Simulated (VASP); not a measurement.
# Settings for Al₂Au: self-consistent run

Al₂Au, Imm2 (no. 44), 3 atoms in the cell. LDA, spin-orbit coupling; PAW potentials Au, Al (LDA set). VASP 6.6.1. The cell is changed on purpose: last atom moved by 0.04 Å along z, cell strained by +1.5% along z.

Wanted: energy within 2 meV/atom; forces within 0.01 eV/Å; stress within 0.2 GPa.

What the run is for: all; Accuracy asked: standard.

Caution: the series after EDIFF ran at its loose choice, so their scatter is partly unfinished convergence.

POSCAR:
```
Al2Au
1.0
    0.0000000000      3.0000000000      3.0450000000
    3.0000000000      0.0000000000      3.0450000000
    3.0000000000      3.0000000000      0.0000000000
Au Al
1 2
Direct
    0.0000000000      0.0000000000      0.0000000000
    0.7500000000      0.7500000000      0.7500000000
    0.2566666700      0.2566666700      0.2433333300
```

The series start from Plane-wave cutoff (eV): 310; Smearing width (eV): 0.1; k-point mesh: 11 × 11 × 11; Precision mode (PREC): Accurate; Electronic threshold (eV): 1e-6; Density mixing: defaults. Each series keeps the choices made before it, and each single choice may use up half of a tolerance.

## Plane-wave cutoff (eV)

| Plane-wave cutoff (eV) | Energy less reference (meV/atom) | Forces, largest deviation (eV/Å) | Stress, largest deviation (GPa) | SCF iterations |
|---|---|---|---|---|
| 240 | 1.7 | 0.001 | 0.56 | 13 |
| 280 | -2.9 | 0.001 | 0.07 | 12 |
| 310 | -2.0 | 0.001 | 0.25 | 12 |
| 360 | 0.0 | 0.000 | 0.14 | 12 |
| 430 | -0.1 | 0.000 | 0.04 | 12 |
| 540 (reference) | 0.0 | 0.000 | 0.00 | 12 |

Chosen: 430, the loosest value from which every tighter one stays within half of the tolerance.

## Smearing width (eV)

| Smearing width (eV) | Energy less reference (meV/atom) | Forces, largest deviation (eV/Å) | Stress, largest deviation (GPa) | SCF iterations | Time (s) |
|---|---|---|---|---|---|
| 0.4 | 1.1 | 0.004 | 0.09 | 12 | 99 |
| 0.3 | 0.7 | 0.003 | 0.09 | 12 | 97 |
| 0.2 | 0.0 | 0.001 | 0.07 | 12 | 97 |
| 0.15 | -0.2 | 0.001 | 0.05 | 12 | 99 |
| 0.1 | -0.1 | 0.001 | 0.02 | 12 | 96 |
| 0.05 (reference) | 0.0 | 0.000 | 0.00 | 12 | 104 |

Chosen: 0.3.

These runs use the 11 × 11 × 11 mesh, and narrower widths need denser meshes.

## k-point mesh

| k-point mesh | Energy less reference (meV/atom) | Forces, largest deviation (eV/Å) | Stress, largest deviation (GPa) | SCF iterations |
|---|---|---|---|---|
| 4 × 4 × 4 | -1.3 | 0.005 | 0.81 | 12 |
| 5 × 5 × 5 | -10.9 | 0.024 | 0.14 | 12 |
| 6 × 6 × 6 | -1.0 | 0.004 | 0.11 | 13 |
| 7 × 7 × 7 | 7.8 | 0.004 | 0.15 | 13 |
| 9 × 9 × 9 | -0.6 | 0.003 | 0.11 | 13 |
| 11 × 11 × 11 | 0.5 | 0.000 | 0.01 | 12 |
| 13 × 13 × 13 | -1.2 | 0.002 | 0.05 | 12 |
| 15 × 15 × 15 (reference) | 0.0 | 0.000 | 0.00 | 12 |

Chosen: 15 × 15 × 15; the next looser run is off by more than half of the tolerance, so convergence isn't shown beyond this value.

## Precision mode (PREC)

| Precision mode (PREC) | Energy less reference (meV/atom) | Forces, largest deviation (eV/Å) | Stress, largest deviation (GPa) | SCF iterations | Time (s) |
|---|---|---|---|---|---|
| SingleN | -0.2 | 0.000 | 0.01 | 12 | 94 |
| Normal | 0.0 | 0.000 | 0.00 | 12 | 93 |
| Accurate (reference) | 0.0 | 0.000 | 0.00 | 12 | 249 |

Chosen: SingleN.

## Electronic threshold (eV)

| Electronic threshold (eV) | Energy less reference (meV/atom) | Forces, largest deviation (eV/Å) | Stress, largest deviation (GPa) | SCF iterations |
|---|---|---|---|---|
| 0.001 | 0.0 | 0.000 | 0.07 | 10 |
| 0.0001 | 0.0 | 0.000 | 0.06 | 11 |
| 1e-5 | 0.0 | 0.000 | 0.06 | 11 |
| 1e-6 | 0.0 | 0.000 | 0.01 | 12 |
| 1e-7 | 0.0 | 0.000 | 0.02 | 13 |
| 1e-8 (reference) | 0.0 | 0.000 | 0.00 | 15 |

Chosen: 0.001.

## Density mixing

| Density mixing | Energy less reference (meV/atom) | Forces, largest deviation (eV/Å) | Stress, largest deviation (GPa) | SCF iterations |
|---|---|---|---|---|
| defaults | 0.0 | 0.000 | 0.00 | 10 |
| AMIX=0.1 | 0.0 | 0.001 | 0.31 | 12 |
| MIXPRE=0 | -0.1 | 0.000 | 0.54 | 10 |
| MIXPRE=2 | 0.0 | 0.000 | 0.06 | 10 |
| WC=0 | 0.0 | 0.000 | 0.04 | 11 |
| MAXMIX=-10 | 0.0 | 0.000 | 0.00 | 10 |
| BMIX=0.5 | 0.0 | 0.000 | 0.10 | 10 |

Chosen: defaults.

All of these runs have EDIFF = 0.001, as chosen above, so part of the differences may be unfinished self-consistency.

## All choices together

| Input | Energy less reference (meV/atom) | Forces, largest deviation (eV/Å) | Stress, largest deviation (GPa) | Time (s) |
|---|---|---|---|---|
| the program's defaults (naive) | -0.9 | 0.006 | 1.42 | 1.9 |
| chosen settings | -0.2 | 0.003 | 0.08 | 85 |
| reference settings throughout | 0.0 | 0.000 | 0.00 | 280 |

The chosen settings stay within the tolerance of the reference run, but the reference itself isn't shown to be converged in: k-point mesh.

Values of the reference run: Forces: 0, 0, 0.1488, 0, 0, 0.04459, 0, 0, -0.1934 eV/Å; Stress: -4.173, -0.65, 0, -0.65, -4.173, 0, 0, 0, -5.136 GPa.

The joint check then changed Smearing width (eV) from 0.3 to 0.2; Electronic threshold (eV) from 0.001 to 0.0001, and the input below holds these values.

## The input

INCAR:
```
GGA = CA ; LSORBIT = True
MAGMOM = 0 0 0 0 0 0 0 0 0 ; LORBIT = 11
ISMEAR = 1 ; SIGMA = 0.2
LWAVE = False ; LCHARG = False
ISIF = 2 ; PREC = SingleN
LASPH = True ; LREAL = False
ALGO = Normal ; EDIFF = 1E-4
NELM = 200 ; GGA_COMPAT = False
ENCUT = 430 ; LMAXMIX = 4
KPAR = 4
```

KPOINTS:
```
Automatic mesh
0
Gamma
  15 15 15
  0 0 0
```

Commands:
```
cat potpaw_LDA.64/Au/POTCAR potpaw_LDA.64/Al/POTCAR > POTCAR
mpirun -np 4 vasp_ncl > vasp.out
```

The chosen input took VASP 6.6.1 85 s on 4 cores (Intel Xeon 6975P-C (Granite Rapids)), a shared host.

## An input that fails: too few bands

VASP's message: The number of bands is not sufficient to hold all electrons. I am sorry, but this calculation does not make sense. If you want to calculate only selected states, you need to set either EFERMI or EREF. EREF specifies around which energy states are supposed to be calculated. I found NBANDS = 16, NELECT = ….

Changes against the starting input:
```
- NELM = 200
+ NELM = 78
+ NBANDS = 16
```
